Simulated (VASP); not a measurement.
# TbSe (Fm-3m) in VASP: single point with PBEsol+U

Aim: the single point of TbSe with PBEsol+U.

Program: VASP 6.6.1. These are calculated values, not measurements. Logs are shortened: lines on timing, memory, paths and dates and some standing lists are left out, and cuts for length are marked.

## 1. The cell of the first run

The structure is cubic, space group Fm-3m (No. 225). Conventional cell: a = 5.741 Å, b = 5.741 Å, c = 5.741 Å, α = 90.00°, β = 90.00°, γ = 90.00°. Within 3.8 Å of Tb (site symmetry m-3m) lie 6 Se at 2.87 Å. Within 3.8 Å of Se (site symmetry m-3m) lie 6 Tb at 2.87 Å.

## 2. Single point, PBEsol+U, collinear spin, ferromagnetic start

INCAR

```
PREC = Accurate ; ENCUT = 520
EDIFF = 1E-6 ; ISMEAR = 0
SIGMA = 0.1 ; LREAL = False
LASPH = True ; NELM = 150
ALGO = Normal ; ISIF = 2
LWAVE = False ; LCHARG = False
ISPIN = 2 ; MAGMOM = 6 0
LORBIT = 11 ; LMAXMIX = 6
LDAU = True ; LDAUTYPE = 2
LDAUL = 3 -1 ; LDAUU = 6 0
LDAUJ = 0 0 ; LDAUPRINT = 1
GGA = PS ; NBANDS = 24
```

KPOINTS

```
regular mesh
0
Gamma
  6 6 6
```

POSCAR

```
TbSe
1.0
    0.0000000000      2.8705000000      2.8705000000
    2.8705000000      0.0000000000      2.8705000000
    2.8705000000      2.8705000000      0.0000000000
Tb Se
1 1
Direct
    0.0000000000      0.0000000000      0.0000000000
    0.5000000000      0.5000000000      0.5000000000
```

Potentials or basis: VASP PAW PBE potentials, release 64 (Tb, Se).

On the command line:

```bash
> cat potpaw_PBE.64/Tb/POTCAR potpaw_PBE.64/Se/POTCAR > POTCAR
> mpirun -np 1 vasp_std > vasp.out
```

OUTCAR:

```text
PREC = Accurate
   ENCUT = 520
   EDIFF = 1E-6
   ISMEAR = 0
   LREAL = False
   LASPH = True
   NELM = 150
   ISIF = 2
   ISPIN = 2
   LORBIT = 11
   GGA = PS

 ion  position               nearest neighbor table
   1  0.000  0.000  0.000-   2 2.87   2 2.87   2 2.87   2 2.87   2 2.87   2 2.87
   2  0.500  0.500  0.500-   1 2.87   1 2.87   1 2.87   1 2.87   1 2.87   1 2.87

  LATTYP: Found a face centered cubic cell.
 ALAT       =     5.7410000000

  Lattice vectors:

 A1 = (   0.0000000000,   2.8705000000,   2.8705000000)
 A2 = (   2.8705000000,   0.0000000000,   2.8705000000)
 A3 = (   2.8705000000,   2.8705000000,   0.0000000000)

Analysis of symmetry for initial positions (statically):
=====================================================================
 Subroutine PRICEL returns:
 Original cell was already a primitive cell.

 Routine SETGRP: Setting up the symmetry group for a
 face centered cubic supercell.

 Subroutine GETGRP returns: Found 48 space group operations
 (whereof 48 operations were pure point group operations)
 out of a pool of 48 trial point group operations.

The static configuration has the point symmetry O_h .

Analysis of symmetry for dynamics (positions and initial velocities):
=====================================================================
 Subroutine PRICEL returns:
 Original cell was already a primitive cell.

 Routine SETGRP: Setting up the symmetry group for a
 face centered cubic supercell.

 Subroutine GETGRP returns: Found 48 space group operations
 (whereof 48 operations were pure point group operations)
 out of a pool of 48 trial point group operations.

The dynamic configuration has the point symmetry O_h .

Analysis of structural, dynamic, and magnetic symmetry:
=====================================================================
 Subroutine PRICEL returns:
 Original cell was already a primitive cell.

 Routine SETGRP: Setting up the symmetry group for a
 face centered cubic supercell.

 Subroutine GETGRP returns: Found 48 space group operations
 (whereof 48 operations were pure point group operations)
 out of a pool of 48 trial point group operations.

The overall configuration has the point symmetry O_h .

 Subroutine INISYM returns: Found 48 space group operations
 (whereof 48 operations are pure point group operations),
 and found     1 'primitive' translations

----------------------------------------------------------------------------------------

                                     Primitive cell

  volume of cell :      47.3045

  direct lattice vectors                    reciprocal lattice vectors
     0.000000000  2.870500000  2.870500000    -0.174185682  0.174185682  0.174185682
     2.870500000  0.000000000  2.870500000     0.174185682 -0.174185682  0.174185682
     2.870500000  2.870500000  0.000000000     0.174185682  0.174185682 -0.174185682

  length of vectors
[... 117 lines left out ...]
 onsite density matrix

spin component  1

  0.9912  0.0000  0.0002 -0.0000  0.0000 -0.0000 -0.0000
  0.0000  0.9909  0.0000 -0.0000 -0.0000 -0.0000  0.0000
  0.0002  0.0000  0.9912 -0.0000 -0.0000  0.0000  0.0000
 -0.0000 -0.0000 -0.0000  0.9914 -0.0000 -0.0000 -0.0000
  0.0000 -0.0000 -0.0000 -0.0000  0.9912 -0.0000 -0.0002
 -0.0000 -0.0000  0.0000 -0.0000 -0.0000  0.9910 -0.0000
 -0.0000  0.0000  0.0000 -0.0000 -0.0002 -0.0000  0.9912

spin component  2

  0.2407  0.0000  0.1845 -0.0000 -0.0000  0.0000  0.0000
  0.0000  0.0037 -0.0000  0.0000  0.0000  0.0000 -0.0000
  0.1845 -0.0000  0.1455  0.0000 -0.0000 -0.0000 -0.0000
 -0.0000  0.0000  0.0000  0.3836  0.0000  0.0000  0.0000
 -0.0000  0.0000 -0.0000  0.0000  0.1455  0.0000 -0.1845
  0.0000  0.0000 -0.0000  0.0000  0.0000  0.0026  0.0000
  0.0000 -0.0000 -0.0000  0.0000 -0.1845  0.0000  0.2407

 occupancies and eigenvectors

  o =  0.0026  v =  0.0000  0.0000  0.0000  0.0000  0.0000  0.0000  0.0000  0.0000  0.0000  0.0000  0.0000  0.0046 -1.0000  0.0035      0.0000  0.0000  0.0000  0.0000  0.0000  0.0000  0.0000  0.0000  0.0000  0.0000  0.0000  0.0000  0.0000  0.0000
  o =  0.0026  v =  0.0000  0.0000  0.0000  0.0000  0.0000  0.0000  0.0000 -0.6124  0.0000  0.7906 -0.0000 -0.0000  0.0000  0.0000      0.0000  0.0000  0.0000  0.0000  0.0000  0.0000  0.0000  0.0000  0.0000  0.0000  0.0000  0.0000  0.0000  0.0000
  o =  0.0026  v =  0.0000  0.0000  0.0000  0.0000  0.0000  0.0000  0.0000  0.0000  0.0000  0.0000  0.0000 -0.7906 -0.0058 -0.6124      0.0000  0.0000  0.0000  0.0000  0.0000  0.0000  0.0000  0.0000  0.0000  0.0000  0.0000  0.0000  0.0000  0.0000
  o =  0.0037  v =  0.0000  0.0000  0.0000  0.0000  0.0000  0.0000  0.0000  0.0000  1.0000  0.0000  0.0000  0.0000  0.0000  0.0000      0.0000  0.0000  0.0000  0.0000  0.0000  0.0000  0.0000  0.0000  0.0000  0.0000  0.0000  0.0000  0.0000  0.0000
  o =  0.3836  v =  0.0000  0.0000  0.0000  0.0000  0.0000  0.0000  0.0000  0.0000  0.0000 -0.0000 -0.0719 -0.6108 -0.0000  0.7885      0.0000  0.0000  0.0000  0.0000  0.0000  0.0000  0.0000  0.0000  0.0000  0.0000  0.0000  0.0000  0.0000  0.0000
  o =  0.3836  v =  0.0000  0.0000  0.0000  0.0000  0.0000  0.0000  0.0000 -0.7906  0.0000 -0.6124  0.0000  0.0000 -0.0000 -0.0000      0.0000  0.0000  0.0000  0.0000  0.0000  0.0000  0.0000  0.0000  0.0000  0.0000  0.0000  0.0000  0.0000  0.0000
  o =  0.3836  v =  0.0000  0.0000  0.0000  0.0000  0.0000  0.0000  0.0000  0.0000 -0.0000 -0.0000 -0.9974  0.0440 -0.0000 -0.0568      0.0000  0.0000  0.0000  0.0000  0.0000  0.0000  0.0000  0.0000  0.0000  0.0000  0.0000  0.0000  0.0000  0.0000
  o =  0.9909  v =  0.0000  1.0000 -0.0000  0.0000 -0.0000 -0.0000 -0.0000  0.0000  0.0000  0.0000  0.0000  0.0000  0.0000  0.0000      0.0000  0.0000  0.0000  0.0000  0.0000  0.0000  0.0000  0.0000  0.0000  0.0000  0.0000  0.0000  0.0000  0.0000
  o =  0.9910  v = -0.6124  0.0000  0.7906 -0.0000  0.0000 -0.0000 -0.0000  0.0000  0.0000  0.0000  0.0000  0.0000  0.0000  0.0000      0.0000  0.0000  0.0000  0.0000  0.0000  0.0000  0.0000  0.0000  0.0000  0.0000  0.0000  0.0000  0.0000  0.0000
  o =  0.9910  v =  0.0000 -0.0000 -0.0000 -0.0000 -0.7904 -0.0207 -0.6122  0.0000  0.0000  0.0000  0.0000  0.0000  0.0000  0.0000      0.0000  0.0000  0.0000  0.0000  0.0000  0.0000  0.0000  0.0000  0.0000  0.0000  0.0000  0.0000  0.0000  0.0000
  o =  0.9910  v =  0.0000  0.0000  0.0000  0.0000 -0.0164  0.9998 -0.0127  0.0000  0.0000  0.0000  0.0000  0.0000  0.0000  0.0000      0.0000  0.0000  0.0000  0.0000  0.0000  0.0000  0.0000  0.0000  0.0000  0.0000  0.0000  0.0000  0.0000  0.0000
  o =  0.9914  v =  0.0000  0.0000 -0.0000 -0.9984 -0.0350  0.0000  0.0452  0.0000  0.0000  0.0000  0.0000  0.0000  0.0000  0.0000      0.0000  0.0000  0.0000  0.0000  0.0000  0.0000  0.0000  0.0000  0.0000  0.0000  0.0000  0.0000  0.0000  0.0000
  o =  0.9914  v = -0.7906 -0.0000 -0.6124  0.0000 -0.0000  0.0000  0.0000  0.0000  0.0000  0.0000  0.0000  0.0000  0.0000  0.0000      0.0000  0.0000  0.0000  0.0000  0.0000  0.0000  0.0000  0.0000  0.0000  0.0000  0.0000  0.0000  0.0000  0.0000
  o =  0.9914  v =  0.0000 -0.0000 -0.0000 -0.0572  0.6114 -0.0000 -0.7893  0.0000  0.0000  0.0000  0.0000  0.0000  0.0000  0.0000      0.0000  0.0000  0.0000  0.0000  0.0000  0.0000  0.0000  0.0000  0.0000  0.0000  0.0000  0.0000  0.0000  0.0000

 number of electron      24.9999994 magnetization       5.8265719

 Free energy of the ion-electron system (eV)
  ---------------------------------------------------
  ext. energy  EPLUGINS =         0.00000000
  ---------------------------------------------------
  free energy    TOTEN  =       -15.06046329 eV

  energy without entropy =      -15.01369110  energy(sigma->0) =      -15.03707720

 E-fermi :   5.3921     XC(G=0): -10.7516

 val. band max:        5.3884000026   @ k =   0.5000   0.5000   0.0000
 cond. band min:       5.3925959076   @ k =   0.5000   0.3333   0.1667
 fundamental gap:      0.0041959051
 Fermi energy:         5.3920527909

 spin component 1

 k-point     1 :       0.0000    0.0000    0.0000
  band No.  band energies     occupation
      1     -41.5720      1.00000
      2     -18.1100      1.00000
      3     -18.1100      1.00000
      4     -18.1100      1.00000
      5      -9.5393      1.00000
      6      -2.7658      1.00000
[... 421 lines left out ...]
     23      14.7020      0.00000
     24      15.4074      0.00000
 Fermi energy:         5.3920527909

 spin component 2

 k-point     1 :       0.0000    0.0000    0.0000
  band No.  band energies     occupation
      1     -39.0039      1.00000
      2     -16.2818      1.00000
      3     -16.2818      1.00000
      4     -16.2818      1.00000
      5      -9.5181      1.00000
      6       2.4213      1.00000
[... 421 lines left out ...]
     23      15.2825      0.00000
     24      15.8372      0.00000

------------------------ aborting loop because EDIFF is reached ----------------------------------------

  FORCE on cell =-STRESS in cart. coord.  units (eV):
  Direction    XX          YY          ZZ          XY          YZ          ZX
  --------------------------------------------------------------------------------------
  -------------------------------------------------------------------------------------
  Total       -0.3134389     -0.3134389     -0.3134389     -0.0000000      0.0000000      0.0000000
  in kB      -10.6159976    -10.6159976    -10.6159976     -0.0000000      0.0000000      0.0000000
  external PRESSURE =     -10.6159976 kB  Pullay stress =       0.0000000 kB

 VOLUME and BASIS-vectors are now :
 -----------------------------------------------------------------------------
  energy-cutoff  :      520.00
  volume of cell :       47.30
      direct lattice vectors                 reciprocal lattice vectors
     0.000000000  2.870500000  2.870500000    -0.174185682  0.174185682  0.174185682
     2.870500000  0.000000000  2.870500000     0.174185682 -0.174185682  0.174185682
     2.870500000  2.870500000  0.000000000     0.174185682  0.174185682 -0.174185682

 POSITION                                       TOTAL-FORCE (eV/Angst)
 -----------------------------------------------------------------------------------
      0.00000      0.00000      0.00000         0.000000      0.000000      0.000000
      2.87050      2.87050      2.87050        -0.000000     -0.000000      0.000000
 -----------------------------------------------------------------------------------
    total drift:                               -0.000000      0.000000      0.000000

  FREE ENERGIE OF THE ION-ELECTRON SYSTEM (eV)
  ---------------------------------------------------
  free  energy   TOTEN  =       -15.0604632911 eV

  energy  without entropy=      -15.0136911047  energy(sigma->0) =      -15.03707720

 total charge

# of ion       s       p       d       f       tot
--------------------------------------------------
    1        2.021   5.628   0.554   8.093  16.296
    2        1.431   2.473   0.045   0.000   3.948
--------------------------------------------------
tot          3.452   8.100   0.598   8.093  20.243

 magnetization (x)

# of ion       s       p       d       f       tot
--------------------------------------------------
    1       -0.005  -0.056   0.042   5.773   5.754
    2       -0.002  -0.015  -0.003   0.000  -0.020
--------------------------------------------------
tot         -0.007  -0.070   0.039   5.773   5.734
```

It took 1.7 min on 1 thread of Intel Xeon Platinum 8375C at 2.90GHz (Ice Lake), shared host; peak memory 0.22 GiB.

What came out:

```
Free energy                                           : -15.0605 eV
Pressure                                              : -1.1 GPa
Net moment                                            : 5.83 μB per cell
Site moments                                          : Tb +5.75; Se -0.02 μB
Valence electrons inside the program's atomic spheres : Tb 16.30; Se 3.95
```

Levels at points of the mesh, in eV from the Fermi level:
Spin up:
```tsv
k point	band 12	band 13	band 14	band 15	band 16	band 17	band 18	band 19
(0.00, 0.00, 0.00)	-7.75	-2.56	-2.56	-2.56	-0.05	-0.05	-0.05	0.81
(0.50, 0.00, 0.00)	-7.62	-6.70	-4.69	-4.69	2.17	2.67	2.67	2.70
(0.50, 0.50, 0.00)	-7.66	-5.01	-3.41	-3.41	-2.05	2.10	2.55	3.68
```
Spin down:
```tsv
k point	band 7	band 8	band 9	band 10	band 11	band 12
(0.00, 0.00, 0.00)	-2.97	-2.97	0.37	0.37	0.37	0.49
(0.50, 0.00, 0.00)	-4.61	-4.61	-0.13	0.04	0.04	1.97
(0.50, 0.50, 0.00)	-3.51	-3.51	-1.80	0.00	0.16	0.16
```

Eigenvalues of the final occupation matrices:
```
    site  spin  trace                         eigenvalues
site 1 f     1   6.94  0.99 0.99 0.99 0.99 0.99 0.99 0.99
site 1 f     2   1.16  0.00 0.00 0.00 0.00 0.38 0.38 0.38
```

Caveat: the magnetic or orbital state may not be the lowest; the PAW data sets were made with another functional, which shifts forces and pressure a little; spin-orbit coupling is left out, which moves the levels of the heavy elements. The state reached can hang on the start; a lower one may exist.
